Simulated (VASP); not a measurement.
# MnAs: accuracy against cost in the precision settings and smearing, part 3 of 4

Aim: find what the precision settings and smearing change for MnAs, and what they cost. The atoms are off their equilibrium sites, so that forces can be compared too. The series runs use r2SCAN. The atoms of the start are displaced at random from the sites of a P6_3/mmc cell.

VASP 6.6.1; r2SCAN, spin-polarised from a ferromagnetic start; plane waves and PAW (Mn_pv, As).

Still holding for the runs below: The magnetic state follows from one typed start and may not be the lowest. The k-mesh is coarse for a metal.

So far. Step 8 (Precision settings: ADDGRID on): Against PREC = Accurate, on which this run builds, the energy moves by -0.15 meV an atom while the pressure stays within 0.01 GPa, after 17 cycles in 2.3 min. Step 9 (Precision settings: LASPH off): Against PREC = Accurate, on which this run builds, the energy moves by +12.69 meV an atom and the pressure by +0.38 GPa, after 17 cycles in 2.3 min.

The database entry behind the starting cell differs from later determinations by our own check (0.1 to 0.3 % short, probably kX units), so it need not match the best structure at ambient conditions.

**11. Smearing: ISMEAR = -1, SIGMA = 0.01**

This step: r2SCAN, spin-polarised from a ferromagnetic start; plane waves and PAW (Mn_pv, As) (VASP 6.6.1).

Smearing steadies the sum over the Fermi surface at the price of an entropy term.

INCAR reads:

```
SYSTEM = MnAs
PREC = Accurate
ENCUT = 400
EDIFF = 1E-06
NELM = 100
ISMEAR = -1
SIGMA = 0.01
LREAL = .FALSE.
ALGO = Normal
METAGGA = R2SCAN
LASPH = .TRUE.
NBANDS = 31
ISPIN = 2
MAGMOM = 4 4 0 0
LMAXMIX = 4
LORBIT = 11
LWAVE = .FALSE.
LCHARG = .FALSE.
KPAR = 4
ISIF = 2
```

POSCAR reads:

```
MnAs
1.0
    3.7100000000      0.0000000000      0.0000000000
   -1.8550000000      3.2129542480      0.0000000000
    0.0000000000      0.0000000000      5.6910000000
Mn As
2 2
Direct
   -0.0158880000     -0.0068890000      0.0043680000
   -0.0017710000      0.0011670000      0.4881950000
    0.3282850000      0.6624690000      0.2497570000
    0.6722340000      0.3383770000      0.7462510000
```

KPOINTS reads:

```
Automatic mesh
0
Gamma
8 8 5
0 0 0
```

PAW data sets: Mn_pv and As (PBE family, release 64).

The run is started by

```bash
mpirun -np 4 vasp_std
```

The program printed:

```text
[... set-up lines as in an earlier step ...]
 entering main loop
       N       E                     dE             d eps       ncg     rms          rms(c)
DAV:   1     0.283770343921E+03    0.28377E+03   -0.17239E+04 20736   0.110E+03
DAV:   2    -0.506423022877E+02   -0.33441E+03   -0.31777E+03 20634   0.341E+02
DAV:   3    -0.687614686880E+02   -0.18119E+02   -0.17831E+02 23792   0.891E+01
DAV:   4    -0.690306601792E+02   -0.26919E+00   -0.26897E+00 21545   0.109E+01
DAV:   5    -0.690346854876E+02   -0.40253E-02   -0.40252E-02 23814   0.141E+00    0.181E+01
DAV:   6    -0.624019370175E+02    0.66327E+01   -0.26379E+01 21999   0.573E+01    0.205E+01
DAV:   7    -0.605291726115E+02    0.18728E+01   -0.68930E+00 22216   0.301E+01    0.708E+00
DAV:   8    -0.608008445759E+02   -0.27167E+00   -0.45953E-01 22867   0.553E+00    0.449E+00
DAV:   9    -0.608209587996E+02   -0.20114E-01   -0.39057E-01 23016   0.745E+00    0.371E+00
DAV:  10    -0.607995090293E+02    0.21450E-01   -0.14807E-01 23136   0.473E+00    0.141E+00
DAV:  11    -0.608225288061E+02   -0.23020E-01   -0.25791E-02 22261   0.149E+00    0.385E-01
DAV:  12    -0.608232073804E+02   -0.67857E-03   -0.29329E-03 22489   0.474E-01    0.144E-01
DAV:  13    -0.608233034702E+02   -0.96090E-04   -0.40598E-04 22563   0.249E-01    0.843E-02
DAV:  14    -0.608232745111E+02    0.28959E-04   -0.93846E-05 21806   0.114E-01    0.338E-02
DAV:  15    -0.608232848709E+02   -0.10360E-04   -0.17301E-05 22367   0.390E-02    0.108E-02
DAV:  16    -0.608232981540E+02   -0.13283E-04   -0.18861E-06 18552   0.105E-02    0.494E-03
DAV:  17    -0.608232943661E+02    0.37880E-05   -0.54009E-07 10772   0.945E-03    0.152E-03
DAV:  18    -0.608232965309E+02   -0.21648E-05   -0.14334E-07 10709   0.382E-03    0.611E-04
DAV:  19    -0.608232965998E+02   -0.68872E-07   -0.23006E-08 10415   0.128E-03
   1 F= -.60823297E+02 E0= -.60822954E+02  d E =-.685780E-03  mag=     7.2097
```

Elapsed: 2.5 min, on 4 MPI ranks of Intel Xeon 6975P-C (Granite Rapids), shared host; peak memory 1.7 GiB; 9.7 min of CPU time.

OUTCAR, selected parts (step 11):

```text
   NELECT =      36.0000    total number of electrons

 E-fermi :   6.8780

 spin component 1
 k-point     1 :       0.0000    0.0000    0.0000
  band No.  band energies     occupation
    ...
     15       3.2540      1.00000
     16       3.2605      1.00000
     17       4.0790      1.00000
     18       4.0811      1.00000
     19       5.3984      1.00000
     20       7.2886      0.00000
     21       7.4271      0.00000
     22       8.3732      0.00000
     23       9.3945      0.00000
     24       9.4859      0.00000
    ...

 k-point     2 :       0.1250    0.0000    0.0000
  band No.  band energies     occupation
    ...
     16       3.3243      1.00000
     17       4.0076      1.00000
     18       4.0741      1.00000
     19       5.3655      1.00000
     20       6.2313      1.00000
     21       6.8871      0.28732
     22       8.3155      0.00000
     23       8.5524      0.00000
     24       9.5132      0.00000
     25      12.0296      0.00000
    ...

  Total        0.6693148      0.9096307      0.4617376     -0.0463514     -0.0339754     -0.0439107
  in kB       15.8078931     21.4836797     10.9053301     -1.0947282     -0.8024320     -1.0370850
  external PRESSURE =      16.0656343 kB  Pullay stress =       0.0000000 kB

 POSITION                                       TOTAL-FORCE (eV/Angst)
 -----------------------------------------------------------------------------------
      1.80883      3.19082      0.02486         0.287513      0.131090     -0.612787
      3.70126      0.00375      2.77832         0.067061     -0.012983      0.758238
     -0.01094      2.12848      1.42137        -0.119447      0.045761     -0.132239
      1.86630      1.08719      4.24691        -0.235127     -0.163867     -0.013211
 -----------------------------------------------------------------------------------
    total drift:                                0.002694     -0.000324      0.035344

  FREE ENERGIE OF THE ION-ELECTRON SYSTEM (eV)
  ---------------------------------------------------
  free  energy   TOTEN  =       -60.8232965998 eV

  energy  without entropy=      -60.8226108197  energy(sigma->0) =      -60.82295371

 magnetization (x)
# of ion       s       p       d       tot
------------------------------------------
    1        0.043   0.034   3.653   3.729
    2        0.042   0.035   3.623   3.700
    3        0.017  -0.188   0.010  -0.160
    4        0.020  -0.200   0.008  -0.172
--------------------------------------------------
tot          0.122  -0.319   7.294   7.097

[... 7 parts as in an earlier step ...]

[... 15 further parts left out ...]
```

Numbers from this step:

```yaml
scf_cycles: 19
free_energy_toten: -60.8233 eV
energy_at_zero_smearing: -60.8230 eV
fermi_energy: 6.878 eV
pressure: 1.607 GPa
moment_of_the_cell_from_the_last_line_of_the_log: 7.210 μB
```

The series starts at -15.2057 eV an atom and 1.61 GPa, after 19 cycles in 2.5 min. The entropy term T·S comes to 0.17 meV an atom in size.

**12. Smearing: ISMEAR = -1, SIGMA = 0.05**

INCAR: that of step 11 with these lines changed.

```diff
@@ -6,3 +6,3 @@
 ISMEAR = -1
-SIGMA = 0.01
+SIGMA = 0.05
 LREAL = .FALSE.
```

POSCAR is that of step 11.

KPOINTS is that of step 11.

The run is started by

```bash
mpirun -np 4 vasp_std
```

The program printed:

```text
[... set-up lines as in an earlier step ...]
 entering main loop
       N       E                     dE             d eps       ncg     rms          rms(c)
[... 17 cycles as in an earlier step ...]
   1 F= -.60828982E+02 E0= -.60823379E+02  d E =-.112061E-01  mag=     7.2125
```

The job ended after 2.3 min (4 MPI ranks; peak memory 1.7 GiB).

Parts of OUTCAR (step 12):

```text
[... 7 parts as in an earlier step ...]

[... 1 further part left out ...]
[key lines of the parts left out:]
E-fermi :   6.8956
```

Against the run before the energy at zero width moves by -0.11 meV an atom and the pressure by +0.02 GPa, after 17 cycles in 2.3 min. The entropy term T·S comes to 2.80 meV an atom in size.

**13. Smearing: ISMEAR = -1, SIGMA = 0.1**

INCAR: that of step 12 with these lines changed.

```diff
@@ -6,3 +6,3 @@
 ISMEAR = -1
-SIGMA = 0.05
+SIGMA = 0.1
 LREAL = .FALSE.
```

POSCAR is that of step 12.

KPOINTS is that of step 12.

The run is started by

```bash
mpirun -np 4 vasp_std
```

The program printed:

```text
[... set-up lines as in an earlier step ...]
 entering main loop
       N       E                     dE             d eps       ncg     rms          rms(c)
DAV:   1     0.283732904977E+03    0.28373E+03   -0.17239E+04 20736   0.110E+03
DAV:   2    -0.506729873867E+02   -0.33441E+03   -0.31782E+03 20634   0.341E+02
DAV:   3    -0.687980522234E+02   -0.18125E+02   -0.17831E+02 23792   0.891E+01
DAV:   4    -0.690675108999E+02   -0.26946E+00   -0.26921E+00 21545   0.110E+01
[...]
DAV:  17    -0.608468416491E+02   -0.15101E-05   -0.78068E-07 11535   0.673E-03    0.217E-03
DAV:  18    -0.608468432978E+02   -0.16487E-05   -0.25403E-07 10618   0.350E-03    0.949E-04
DAV:  19    -0.608468425579E+02    0.73994E-06   -0.28171E-08 10506   0.126E-03
   1 F= -.60846843E+02 E0= -.60821916E+02  d E =-.498533E-01  mag=     7.2091
```

It took 2.5 min on 4 MPI ranks; peak memory 1.7 GiB.

Parts of OUTCAR (step 13):

```text
  Total        0.6706549      0.9040058      0.5207130     -0.0420016     -0.0345598     -0.0452362
  in kB       15.8395425     21.3508300     12.2982123     -0.9919955     -0.8162345     -1.0683890
  external PRESSURE =      16.4961949 kB  Pullay stress =       0.0000000 kB

 POSITION                                       TOTAL-FORCE (eV/Angst)
 -----------------------------------------------------------------------------------
      1.80883      3.19082      0.02486         0.284628      0.129780     -0.597793
      3.70126      0.00375      2.77832         0.064580     -0.014607      0.744318
     -0.01094      2.12848      1.42137        -0.118308      0.044263     -0.130960
      1.86630      1.08719      4.24691        -0.230901     -0.159436     -0.015565
 -----------------------------------------------------------------------------------
    total drift:                                0.003138     -0.000592      0.035465

  FREE ENERGIE OF THE ION-ELECTRON SYSTEM (eV)
  ---------------------------------------------------
  free  energy   TOTEN  =       -60.8468425579 eV

  energy  without entropy=      -60.7969892413  energy(sigma->0) =      -60.82191590

 magnetization (x)
# of ion       s       p       d       tot
------------------------------------------
    1        0.042   0.034   3.651   3.727
    2        0.042   0.035   3.621   3.698
    3        0.018  -0.187   0.010  -0.159
    4        0.020  -0.199   0.008  -0.170
--------------------------------------------------
tot          0.122  -0.317   7.291   7.096

[... 2 parts as in an earlier step ...]

[... 1 further part left out ...]
[key lines of the parts left out:]
E-fermi :   6.9023
```

Against the run before the energy at zero width moves by +0.37 meV an atom and the pressure by +0.02 GPa, after 19 cycles in 2.5 min. The entropy term T·S comes to 12.46 meV an atom in size.

**14. Smearing: ISMEAR = -1, SIGMA = 0.2**

INCAR: that of step 13 with these lines changed.

```diff
@@ -6,3 +6,3 @@
 ISMEAR = -1
-SIGMA = 0.1
+SIGMA = 0.2
 LREAL = .FALSE.
```

POSCAR is that of step 13.

KPOINTS is that of step 13.

The run is started by

```bash
mpirun -np 4 vasp_std
```

The program printed:

```text
[... set-up lines as in an earlier step ...]
 entering main loop
       N       E                     dE             d eps       ncg     rms          rms(c)
DAV:   1     0.283620589249E+03    0.28362E+03   -0.17239E+04 20736   0.110E+03
DAV:   2    -0.507696522435E+02   -0.33439E+03   -0.31790E+03 20634   0.341E+02
DAV:   3    -0.689026775524E+02   -0.18133E+02   -0.17833E+02 23792   0.891E+01
DAV:   4    -0.691726283400E+02   -0.26995E+00   -0.26968E+00 21545   0.110E+01
[...]
DAV:  17    -0.609277081316E+02   -0.37236E-05   -0.10843E-06 11512   0.954E-03    0.192E-03
DAV:  18    -0.609277093345E+02   -0.12029E-05   -0.34036E-07 10604   0.502E-03    0.116E-03
DAV:  19    -0.609277088618E+02    0.47267E-06   -0.57089E-08 10513   0.243E-03
   1 F= -.60927709E+02 E0= -.60814788E+02  d E =-.225841E+00  mag=     7.1499
```

Run time: 2.5 min. Hardware: 4 MPI ranks; peak memory 1.7 GiB; 9.7 min of CPU time.

Parts of OUTCAR (step 14):

```text
  Total        0.5584386      0.7885157      0.4917838     -0.0408389     -0.0342890     -0.0447032
  in kB       13.1892148     18.6231832     11.6149616     -0.9645342     -0.8098386     -1.0558009
  external PRESSURE =      14.4757865 kB  Pullay stress =       0.0000000 kB

 POSITION                                       TOTAL-FORCE (eV/Angst)
 -----------------------------------------------------------------------------------
      1.80883      3.19082      0.02486         0.277711      0.126945     -0.575755
      3.70126      0.00375      2.77832         0.060227     -0.016164      0.719947
     -0.01094      2.12848      1.42137        -0.114221      0.044338     -0.128236
      1.86630      1.08719      4.24691        -0.223716     -0.155119     -0.015955
 -----------------------------------------------------------------------------------
    total drift:                                0.003100     -0.000594      0.035615

  FREE ENERGIE OF THE ION-ELECTRON SYSTEM (eV)
  ---------------------------------------------------
  free  energy   TOTEN  =       -60.9277088618 eV

  energy  without entropy=      -60.7018680938  energy(sigma->0) =      -60.81478848

 magnetization (x)
# of ion       s       p       d       tot
------------------------------------------
    1        0.042   0.033   3.629   3.704
    2        0.042   0.034   3.598   3.674
    3        0.017  -0.188   0.010  -0.162
    4        0.019  -0.199   0.008  -0.171
--------------------------------------------------
tot          0.119  -0.320   7.245   7.044

[... 2 parts as in an earlier step ...]

[... 1 further part left out ...]
[key lines of the parts left out:]
E-fermi :   6.8951
```

Against the run before the energy at zero width moves by +1.78 meV an atom and the pressure by -0.20 GPa, after 19 cycles in 2.5 min. The entropy term T·S comes to 56.46 meV an atom in size.

**15. Smearing: ISMEAR = -1, SIGMA = 0.5**

INCAR: that of step 14 with these lines changed.

```diff
@@ -6,3 +6,3 @@
 ISMEAR = -1
-SIGMA = 0.2
+SIGMA = 0.5
 LREAL = .FALSE.
```

POSCAR is that of step 14.

KPOINTS is that of step 14.

The run is started by

```bash
mpirun -np 4 vasp_std
```

The program printed:

```text
[... set-up lines as in an earlier step ...]
 entering main loop
       N       E                     dE             d eps       ncg     rms          rms(c)
DAV:   1     0.282848043484E+03    0.28285E+03   -0.17239E+04 20736   0.110E+03
DAV:   2    -0.515216451195E+02   -0.33437E+03   -0.31826E+03 20634   0.341E+02
DAV:   3    -0.696970725840E+02   -0.18175E+02   -0.17854E+02 23792   0.891E+01
DAV:   4    -0.699693813827E+02   -0.27231E+00   -0.27201E+00 21545   0.110E+01
[...]
DAV:  16    -0.616178489520E+02   -0.99170E-05   -0.18237E-06 16993   0.103E-02    0.560E-03
DAV:  17    -0.616178507104E+02   -0.17583E-05   -0.57933E-07 11017   0.735E-03    0.140E-03
DAV:  18    -0.616178515798E+02   -0.86949E-06   -0.20532E-07 10569   0.317E-03
   1 F= -.61617852E+02 E0= -.60695194E+02  d E =-.184531E+01  mag=     6.6786
```

It took 2.3 min on 4 MPI ranks; peak memory 1.7 GiB; 9.1 min of CPU time.

OUTCAR, selected parts (step 15):

```text
  Total       -0.1128149      0.1097795      0.1753705     -0.0389376     -0.0329334     -0.0425167
  in kB       -2.6644647      2.5927739      4.1419053     -0.9196285     -0.7778227     -1.0041615
  external PRESSURE =       1.3567381 kB  Pullay stress =       0.0000000 kB

 POSITION                                       TOTAL-FORCE (eV/Angst)
 -----------------------------------------------------------------------------------
      1.80883      3.19082      0.02486         0.249412      0.114207     -0.516862
      3.70126      0.00375      2.77832         0.056340     -0.015336      0.647848
     -0.01094      2.12848      1.42137        -0.100426      0.046344     -0.121086
      1.86630      1.08719      4.24691        -0.205326     -0.145214     -0.009899
 -----------------------------------------------------------------------------------
    total drift:                                0.003309     -0.000565      0.036073

  FREE ENERGIE OF THE ION-ELECTRON SYSTEM (eV)
  ---------------------------------------------------
  free  energy   TOTEN  =       -61.6178515798 eV

  energy  without entropy=      -59.7725372209  energy(sigma->0) =      -60.69519440

 magnetization (x)
# of ion       s       p       d       tot
------------------------------------------
    1        0.037   0.028   3.418   3.483
    2        0.037   0.029   3.382   3.448
    3        0.011  -0.183   0.008  -0.164
    4        0.013  -0.187   0.007  -0.168
--------------------------------------------------
tot          0.098  -0.313   6.814   6.600

[... 2 parts as in an earlier step ...]

[... 1 further part left out ...]
[key lines of the parts left out:]
E-fermi :   6.7629
```

Against the run before the energy at zero width moves by +29.90 meV an atom and the pressure by -1.31 GPa, after 18 cycles in 2.3 min. The entropy term T·S comes to 461.33 meV an atom in size.

**16. Smearing: ISMEAR = 2, SIGMA = 0.01**

INCAR: that of step 15 with these lines changed.

```diff
@@ -5,4 +5,4 @@
 NELM = 100
-ISMEAR = -1
-SIGMA = 0.5
+ISMEAR = 2
+SIGMA = 0.01
 LREAL = .FALSE.
```

POSCAR is that of step 15.

KPOINTS is that of step 15.

The run is started by

```bash
mpirun -np 4 vasp_std
```

The program printed:

```text
[... set-up lines as in an earlier step ...]
 entering main loop
       N       E                     dE             d eps       ncg     rms          rms(c)
DAV:   1     0.283770709937E+03    0.28377E+03   -0.17239E+04 20736   0.110E+03
DAV:   2    -0.506420691617E+02   -0.33441E+03   -0.31777E+03 20634   0.341E+02
DAV:   3    -0.687609661463E+02   -0.18119E+02   -0.17831E+02 23792   0.891E+01
DAV:   4    -0.690301769315E+02   -0.26921E+00   -0.26901E+00 21545   0.109E+01
[...]
DAV:  17    -0.608229055129E+02    0.46691E-05   -0.60101E-07 10905   0.933E-03    0.155E-03
DAV:  18    -0.608229070725E+02   -0.15596E-05   -0.14464E-07 10646   0.294E-03    0.689E-04
DAV:  19    -0.608229073211E+02   -0.24863E-06   -0.21899E-08 10520   0.108E-03
   1 F= -.60822907E+02 E0= -.60822910E+02  d E =0.946251E-05  mag=     7.2062
```

Wall time 2.5 min (4 MPI ranks); peak memory 1.7 GiB.

From OUTCAR (step 16):

```text
  Total        0.6721174      0.9131399      0.4408656     -0.0376012     -0.0369214     -0.0456092
  in kB       15.8740850     21.5665599     10.4123734     -0.8880661     -0.8720096     -1.0771997
  external PRESSURE =      15.9510061 kB  Pullay stress =       0.0000000 kB

 POSITION                                       TOTAL-FORCE (eV/Angst)
 -----------------------------------------------------------------------------------
      1.80883      3.19082      0.02486         0.286848      0.132615     -0.615372
      3.70126      0.00375      2.77832         0.067377     -0.012442      0.759960
     -0.01094      2.12848      1.42137        -0.116699      0.045184     -0.131671
      1.86630      1.08719      4.24691        -0.237526     -0.165357     -0.012917
 -----------------------------------------------------------------------------------
    total drift:                                0.002485     -0.000350      0.035311

  FREE ENERGIE OF THE ION-ELECTRON SYSTEM (eV)
  ---------------------------------------------------
  free  energy   TOTEN  =       -60.8229073211 eV

  energy  without entropy=      -60.8229167837  energy(sigma->0) =      -60.82290969

 magnetization (x)
# of ion       s       p       d       tot
------------------------------------------
    1        0.043   0.034   3.652   3.728
    2        0.043   0.035   3.622   3.699
    3        0.017  -0.189   0.010  -0.161
    4        0.020  -0.200   0.008  -0.172
--------------------------------------------------
tot          0.122  -0.321   7.293   7.094

[... 2 parts as in an earlier step ...]

[... 1 further part left out ...]
[key lines of the parts left out:]
E-fermi :   6.8732
```

Against the first of the series the energy at zero width moves by +0.01 meV an atom and the pressure by -0.01 GPa, after 19 cycles in 2.5 min. The entropy term T·S comes to 0.00 meV an atom in size.

[end of part 3 of 4]

[Lines on the potential files, build, host, timing and source positions are cut from VASP's logs without a mark.]

[Logs are printed without paths, hosts, clocks, repeated set-up lines and the standing remarks that a program may print on its own settings, such as how far it seeks lower states.]

[Hosts, paths, dates, database ids (printed as entryN), source tags and the programs' standing remarks are cut or masked in the printed files.]

[A measured line is paired with the nearest computed mode of its activity, which favours agreement.]

[In band tables of VASP the shares of atoms and orbitals are scaled to a sum of 1 inside the atoms' spheres.]
